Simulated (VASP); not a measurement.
# MnSe: input slips in a magnetic run and what they do

Some runs on the magnet MnSe get a fault in the input on purpose. Which of them show, and how? The starting structure is a measured crystal structure from the Crystallography Open Database. The reference starts from antiferromagnetic moments, in one pattern that fits into this cell.

Program: VASP 6.6.1. Level of theory: Kohn-Sham DFT with plane waves and PAW; PBEsol. Results are calculated unless marked as measured.

The database entry behind the starting cell differs from later determinations by our own check (about 0.4 % short), so it need not match the best structure at ambient conditions.

### Step 1. Set-up

The structure is cubic, space group Fm-3m (No. 225). The conventional cell has a = 5.440 Å, b = 5.440 Å, c = 5.440 Å, α = 90.00°, β = 90.00°, γ = 90.00°. Nearest to Se lie 6 Mn at 2.72 Å. Nearest to Mn lie 6 Se at 2.72 Å. Farther neighbours and most contacts between anions are not listed.

### Step 2. Reference run

File INCAR:

```
SYSTEM = MnSe
PREC = Accurate
ENCUT = 400
EDIFF = 1E-07
NELM = 200
ISMEAR = 0
SIGMA = 0.05
LREAL = .FALSE.
ALGO = Normal
GGA = PS
NBANDS = 27
ISPIN = 2
MAGMOM = 0 0 4.8 -4.8
LMAXMIX = 4
LORBIT = 11
LWAVE = .FALSE.
LCHARG = .FALSE.
KPAR = 8
LASPH = .TRUE.
```

File POSCAR:

```
MnSe
1.0
    0.0000000000      2.7200000000      2.7200000000
    2.7200000000      0.0000000000      2.7200000000
    5.4400000000      5.4400000000      0.0000000000
Se Mn
2 2
Direct
    0.5000000000      0.5000000000      0.2500000000
    0.5000000000      0.5000000000      0.7500000000
    0.0000000000      0.0000000000      0.0000000000
    0.0000000000      0.0000000000      0.5000000000
```

File KPOINTS:

```
Automatic mesh
0
Gamma
12 12 12
0 0 0
```

Potentials, in the order of the species: Se and Mn_pv (PBE family, release 64).

The run is started by

```console
$ mpirun -np 8 vasp_std
```

The program printed:

```text
[banner, memory and clock lines left out]
running    8 mpi-ranks, on    1 nodes
 distrk:  each k-point on    1 cores,    8 groups
 distr:  one band on    1 cores,    1 groups

 POSCAR found type information on POSCAR SeMn
 POSCAR found :  2 types and       4 ions
|                                                                             |
|           W    W    AA    RRRRR   N    N  II  N    N   GGGG   !!!           |
|           W    W   A  A   R    R  NN   N  II  NN   N  G    G  !!!           |
|           W    W  A    A  R    R  N N  N  II  N N  N  G       !!!           |
|           W WW W  AAAAAA  RRRRR   N  N N  II  N  N N  G  GGG   !            |
|           WW  WW  A    A  R   R   N   NN  II  N   NN  G    G                |
|           W    W  A    A  R    R  N    N  II  N    N   GGGG   !!!           |
|                                                                             |
|     For optimal performance we recommend to set                             |
|       NCORE = 2 up to number-of-cores-per-socket                            |
|     NCORE specifies how many cores store one orbital (NPAR=cpu/NCORE).      |
|     This setting can greatly improve the performance of VASP for DFT.       |
|     The default, NCORE=1 might be grossly inefficient on modern             |
|     multi-core architectures or massively parallel machines. Do your        |
|     Unfortunately you need to use the default for GW and RPA                |
|     calculations (for HF NCORE is supported but not extensively tested      |
|     yet).                                                                   |
|                                                                             |

|                                                                             |
|               ----> ADVICE to this user running VASP <----                  |
|                                                                             |
|     You enforced a specific xc type in the INCAR file but a different       |
|     [... a line on the potential file left out ...]
|     I HOPE YOU KNOW WHAT YOU ARE DOING!                                     |
|                                                                             |

 LDA part: xc-table for (Slater+PW92), standard interpolation
 POSCAR, INCAR and KPOINTS ok, starting setup
 FFT: planning ... GRIDC
 FFT: planning ... GRID_SOFT
 FFT: planning ... GRID
 WAVECAR not read
 entering main loop
       N       E                     dE             d eps       ncg     rms          rms(c)
DAV:   1     0.314103111859E+03    0.31410E+03   -0.18355E+04 23212   0.122E+03
DAV:   2    -0.641991311934E+01   -0.32052E+03   -0.30980E+03 20798   0.361E+02
DAV:   3    -0.295430222512E+02   -0.23123E+02   -0.22690E+02 24223   0.100E+02
DAV:   4    -0.301329031902E+02   -0.58988E+00   -0.58810E+00 23329   0.155E+01
DAV:   5    -0.301402369385E+02   -0.73337E-02   -0.73324E-02 23500   0.208E+00    0.127E+01
DAV:   6    -0.280589105169E+02    0.20813E+01   -0.14784E+01 24067   0.371E+01    0.112E+01
DAV:   7    -0.281800535384E+02   -0.12114E+00   -0.17836E+00 21385   0.132E+01    0.641E+00
DAV:   8    -0.281852293870E+02   -0.51758E-02   -0.13054E-01 24146   0.257E+00    0.348E+00
DAV:   9    -0.281727101184E+02    0.12519E-01   -0.26956E-02 22364   0.165E+00    0.388E-01
DAV:  10    -0.281752883983E+02   -0.25783E-02   -0.64725E-03 21627   0.677E-01    0.193E-01
DAV:  11    -0.281754416006E+02   -0.15320E-03   -0.32560E-04 22420   0.124E-01    0.867E-02
DAV:  12    -0.281754850809E+02   -0.43480E-04   -0.68248E-05 22011   0.484E-02    0.517E-02
DAV:  13    -0.281755020366E+02   -0.16956E-04   -0.38532E-05 21378   0.323E-02    0.169E-02
DAV:  14    -0.281755012861E+02    0.75047E-06   -0.48382E-06 22073   0.119E-02    0.872E-03
DAV:  15    -0.281755011737E+02    0.11242E-06   -0.10528E-06 21978   0.688E-03    0.159E-03
DAV:  16    -0.281755010792E+02    0.94554E-07   -0.57274E-08 11736   0.244E-03
   1 F= -.28175501E+02 E0= -.28175501E+02  d E =-.308547E-17  mag=     0.0000
```

Elapsed: 3.5 min, on 8 MPI ranks of AMD EPYC 7R43, shared host; peak memory 4 GiB; 28 min of CPU time.

Lines that name or quote the potential files are left out of all logs, and their timing lines are given in words.

OUTCAR, selected parts (step 2):

```text
ion  position               nearest neighbor table
   1  0.500  0.500  0.250-   3 2.72   3 2.72   4 2.72   3 2.72   4 2.72   4 2.72
   2  0.500  0.500  0.750-   4 2.72   3 2.72   4 2.72   3 2.72   4 2.72   3 2.72
   3  0.000  0.000  0.000-   2 2.72   1 2.72   2 2.72   1 2.72   2 2.72   1 2.72
   4  0.000  0.000  0.500-   1 2.72   1 2.72   2 2.72   1 2.72   2 2.72   2 2.72

  LATTYP: Found a trigonal (rhomboedric) cell.
 ALAT       =     6.6626121004
 COS(alpha) =     0.8333333333

 Subroutine GETGRP returns: Found 12 space group operations
 (whereof 12 operations were pure point group operations)

The static configuration has the point symmetry D_3d.

 Found    189 irreducible k-points:

   k-points           NKPTS =    189   k-points in BZ     NKDIM =    189   number of bands    NBANDS=     27

   dimension x,y,z NGX =    28 NGY =   28 NGZ =   50
   dimension x,y,z NGXF=    56 NGYF=   56 NGZF=  100

   ENCUT  =  400.0 eV  29.40 Ry    5.42 a.u.   6.27  6.27 12.55*2*pi/ulx,y,z

   NELECT =      38.0000    total number of electrons

 k-points in reciprocal lattice and weights: Automatic mesh
   0.00000000  0.00000000  0.00000000       0.001
   0.08333333  0.00000000  0.00000000       0.003
   0.16666667  0.00000000  0.00000000       0.003
   0.25000000  0.00000000  0.00000000       0.003
   0.33333333  0.00000000  0.00000000       0.003
   0.41666667  0.00000000  0.00000000       0.003
   0.50000000  0.00000000  0.00000000       0.002
   0.08333333  0.08333333  0.00000000       0.003
   0.16666667  0.08333333  0.00000000       0.007
[...]
0.00000000  0.00000000  0.50000000       0.001
   0.50000000  0.00000000  0.50000000       0.002

 average (electrostatic) potential at core
       1 -52.8800       2 -52.8800       3 -69.3920       4 -69.3920

 E-fermi :   5.5645

 spin component 1
 k-point     1 :       0.0000    0.0000    0.0000
  band No.  band energies     occupation
    ...
     15       4.0267      1.00000
     16       4.0267      1.00000
     17       4.2104      1.00000
     18       4.2104      1.00000
     19       4.2157      1.00000
     20       6.2695      0.00000
     21       6.2695      0.00000
     22       6.3345      0.00000
     23       7.0324      0.00000
     24       7.7594      0.00000
    ...

 k-point     2 :       0.0833    0.0000    0.0000
  band No.  band energies     occupation
    ...
     15       3.5016      1.00000
     16       3.7021      1.00000
     17       3.7128      1.00000
     18       4.5133      1.00000
     19       4.5691      1.00000
     20       6.2541      0.00000
     21       6.3449      0.00000
     22       6.3550      0.00000
     23       7.3576      0.00000
     24       7.5227      0.00000
    ...

 k-point     3 :       0.1667    0.0000    0.0000
  band No.  band energies     occupation
    ...
     15       2.7744      1.00000
     16       3.1740      1.00000
     17       3.3813      1.00000
     18       4.7378      1.00000
     19       4.7857      1.00000
     20       6.1621      0.00000
     21       6.4348      0.00000
     22       6.5406      0.00000
     23       7.1244      0.00000
     24       7.1389      0.00000
    ...

 k-point     4 :       0.2500    0.0000    0.0000
  band No.  band energies     occupation
    ...
     15       2.5255      1.00000
     16       2.9351      1.00000
     17       3.1662      1.00000
     18       4.7150      1.00000
     19       4.7911      1.00000
     20       6.0524      0.00000
     21       6.5218      0.00000
     22       6.6421      0.00000
     23       7.1226      0.00000
     24       7.2226      0.00000
    ...

 k-point     5 :       0.3333    0.0000    0.0000
  band No.  band energies     occupation
    ...
     15       2.5032      1.00000
     16       2.8652      1.00000
     17       3.0051      1.00000
     18       4.5101      1.00000
     19       4.6983      1.00000
     20       5.9662      0.00000
     21       6.6172      0.00000
     22       6.6571      0.00000
     23       7.3995      0.00000
     24       7.4426      0.00000
    ...

 k-point     6 :       0.4167    0.0000    0.0000
  band No.  band energies     occupation
    ...
     15       2.4851      1.00000
     16       2.8295      1.00000
     17       2.8403      1.00000
     18       4.3070      1.00000
     19       4.6052      1.00000
     20       5.9008      0.00000
     21       6.6797      0.00000
     22       6.7175      0.00000
     23       6.8624      0.00000
     24       7.7468      0.00000
    ...

  Total       -2.7929759     -2.7929759     -2.7929759     -0.0438788      0.0438788      0.0438788
  in kB      -55.5918427    -55.5918427    -55.5918427     -0.8733700      0.8733700      0.8733700
  external PRESSURE =     -55.5918427 kB  Pullay stress =       0.0000000 kB

  energy-cutoff  :      400.00
  volume of cell :       80.49
      direct lattice vectors                 reciprocal lattice vectors
     0.000000000  2.720000000  2.720000000    -0.183823529  0.183823529  0.183823529
     2.720000000  0.000000000  2.720000000     0.183823529 -0.183823529  0.183823529
     5.440000000  5.440000000  0.000000000     0.091911765  0.091911765 -0.091911765

 POSITION                                       TOTAL-FORCE (eV/Angst)
 -----------------------------------------------------------------------------------
      2.72000      2.72000      2.72000         0.000000      0.000000      0.000000
      5.44000      5.44000      2.72000        -0.000000     -0.000000     -0.000000
      0.00000      0.00000      0.00000        -0.000000     -0.000000      0.000000
      2.72000      2.72000      0.00000         0.000000      0.000000      0.000000
 -----------------------------------------------------------------------------------
    total drift:                               -0.000000      0.000000      0.000000

  FREE ENERGIE OF THE ION-ELECTRON SYSTEM (eV)
  ---------------------------------------------------
  free  energy   TOTEN  =       -28.1755010792 eV

  energy  without entropy=      -28.1755010792  energy(sigma->0) =      -28.17550108

 total charge
# of ion       s       p       d       tot
------------------------------------------
    1        1.448   2.383   0.032   3.863
    2        1.448   2.383   0.032   3.863
    3        0.218   6.151   4.951  11.319
    4        0.218   6.151   4.951  11.319
--------------------------------------------------
tot          3.330  17.069   9.966  30.365

 magnetization (x)
# of ion       s       p       d       tot
------------------------------------------
    1        0.000   0.000   0.000   0.000
    2        0.000   0.000   0.000   0.000
    3        0.020   0.016   4.142   4.178
    4       -0.020  -0.016  -4.142  -4.178
--------------------------------------------------
tot          0.000   0.000   0.000   0.000

[... 1 further part left out ...]
```

The PAW data sets were made with PBE, which is usual practice but a small mismatch for other functionals. At this level the cell is under a tension of 5.6 GPa, so at these settings it is away from equilibrium.

Reference: the moments inside the Mn spheres have a mean size of 4.18 μB, and the cell carries 0.00 μB, with a gap of 0.57 eV on the mesh.

### Step 3. Run with a list of starting moments that is one short

A slip made on purpose: a list of starting moments that is one short. Against step 2 the input has MAGMOM = 1 1 1 (also changed: NELM).

INCAR, as its differences from that of step 2:

```diff
@@ -4,3 +4,3 @@
 EDIFF = 1E-07
-NELM = 200
+NELM = 60
 ISMEAR = 0
@@ -12,3 +12,3 @@
 ISPIN = 2
-MAGMOM = 0 0 4.8 -4.8
+MAGMOM = 1 1 1
 LMAXMIX = 4
```

POSCAR is that of step 2.

KPOINTS is that of step 2.

The run is started by

```console
$ mpirun -np 8 vasp_std
```

The program printed:

```text
running    8 mpi-ranks, on    1 nodes
[...]
-----------------------------------------------------------------------------
|                                                                             |
|     EEEEEEE  RRRRRR   RRRRRR   OOOOOOO  RRRRRR      ###     ###     ###     |
|     E        R     R  R     R  O     O  R     R     ###     ###     ###     |
|     E        R     R  R     R  O     O  R     R     ###     ###     ###     |
|     EEEEE    RRRRRR   RRRRRR   O     O  RRRRRR       #       #       #      |
|     E        R   R    R   R    O     O  R   R                               |
|     E        R    R   R    R   O     O  R    R      ###     ###     ###     |
|     EEEEEEE  R     R  R     R  OOOOOOO  R     R     ###     ###     ###     |
|                                                                             |
|     ERROR: You have set 3 value(s) for MAGMOM; however for                  |
|     spin-polarized calculations (ISPIN=2), MAGMOM has to be a list of       |
|     NIONS values. NIONS=4 in your calculation.                              |
|                                                                             |
|       ---->  I REFUSE TO CONTINUE WITH THIS SICK JOB ... BYE!!! <----       |
|                                                                             |
 -----------------------------------------------------------------------------

1
1
1
1
1
1
1
1
```

Run time: 6 s. Hardware: 8 MPI ranks.

VASP stopped with this message: “ERROR: You have set 3 value(s) for MAGMOM; however for spin-polarized calculations (ISPIN=2), MAGMOM has to be a list of NIONS values. NIONS=4 in your calculation”.

### Step 4. Run with a smearing far too wide

A slip made on purpose: a smearing far too wide. Against step 2 the input has ISMEAR = -1 and SIGMA = 0.8 (also changed: NELM).

INCAR, as its differences from that of step 3:

```diff
@@ -5,4 +5,4 @@
 NELM = 60
-ISMEAR = 0
-SIGMA = 0.05
+ISMEAR = -1
+SIGMA = 0.8
 LREAL = .FALSE.
@@ -12,3 +12,3 @@
 ISPIN = 2
-MAGMOM = 1 1 1
+MAGMOM = 0 0 4.8 -4.8
 LMAXMIX = 4
```

POSCAR is that of step 3.

KPOINTS is that of step 3.

The run is started by

```console
$ mpirun -np 8 vasp_std
```

The program printed:

```text
[banner, memory and clock lines left out]
running    8 mpi-ranks, on    1 nodes
[...]
[... a notice as in an earlier step ...]

 [... a notice as in an earlier step ...]

 LDA part: xc-table for (Slater+PW92), standard interpolation
 POSCAR, INCAR and KPOINTS ok, starting setup
[...]
entering main loop
       N       E                     dE             d eps       ncg     rms          rms(c)
DAV:   1     0.311647487056E+03    0.31165E+03   -0.18355E+04 23212   0.122E+03
DAV:   2    -0.888691354119E+01   -0.32053E+03   -0.30964E+03 20798   0.362E+02
DAV:   3    -0.320947397730E+02   -0.23208E+02   -0.22518E+02 24223   0.997E+01
DAV:   4    -0.327341004564E+02   -0.63936E+00   -0.63137E+00 23329   0.157E+01
[...]
DAV:  20    -0.314125345941E+02   -0.43974E-06   -0.43052E-06 23158   0.128E-02    0.185E-03
DAV:  21    -0.314125346531E+02   -0.59068E-07   -0.14965E-06 23374   0.664E-03    0.614E-04
DAV:  22    -0.314125346640E+02   -0.10845E-07   -0.10323E-07 11130   0.173E-03
   1 F= -.31412535E+02 E0= -.26602080E+02  d E =-.962091E+01  mag=     0.0000
```

Elapsed: 4.2 min, on 8 MPI ranks; peak memory 4.2 GiB; 34 min of CPU time.

Parts of OUTCAR (step 4):

```text
  Total       -5.3139729     -5.3139729     -5.3139729     -0.0050003      0.0050003      0.0050003
  in kB     -105.7701719   -105.7701719   -105.7701719     -0.0995273      0.0995273      0.0995273
  external PRESSURE =    -105.7701719 kB  Pullay stress =       0.0000000 kB

 POSITION                                       TOTAL-FORCE (eV/Angst)
 -----------------------------------------------------------------------------------
      2.72000      2.72000      2.72000        -0.000000     -0.000000     -0.000000
      5.44000      5.44000      2.72000        -0.000000      0.000000      0.000000
      0.00000      0.00000      0.00000        -0.000000     -0.000000     -0.000000
      2.72000      2.72000      0.00000         0.000000      0.000000      0.000000
 -----------------------------------------------------------------------------------
    total drift:                               -0.000000      0.000000      0.000000

  FREE ENERGIE OF THE ION-ELECTRON SYSTEM (eV)
  ---------------------------------------------------
  free  energy   TOTEN  =       -31.4125346640 eV

  energy  without entropy=      -21.7916259688  energy(sigma->0) =      -26.60208032

 magnetization (x)
# of ion       s       p       d       tot
------------------------------------------
    1        0.000   0.000   0.000   0.000
    2        0.000   0.000   0.000   0.000
    3        0.013   0.008   1.883   1.905
    4       -0.013  -0.008  -1.883  -1.905
--------------------------------------------------
tot          0.000   0.000   0.000   0.000

[... 2 parts as in an earlier step ...]

[... 1 further part left out ...]
[key lines of the parts left out:]
E-fermi :   5.1169
```

A smearing far too wide: the moments inside the Mn spheres have a mean size of 1.91 μB, and the cell carries 0.00 μB, with no gap.

(Part 1 of 2 ends here.)

[Lines on the potential files, build, host, timing and source positions are cut from VASP's logs without a mark.]

[Logs are printed without paths, hosts, clocks, repeated set-up lines and the standing remarks that a program may print on its own settings, such as how far it seeks lower states.]

[Hosts, paths, dates, database ids (printed as entryN), source tags and the programs' standing remarks are cut or masked in the printed files.]
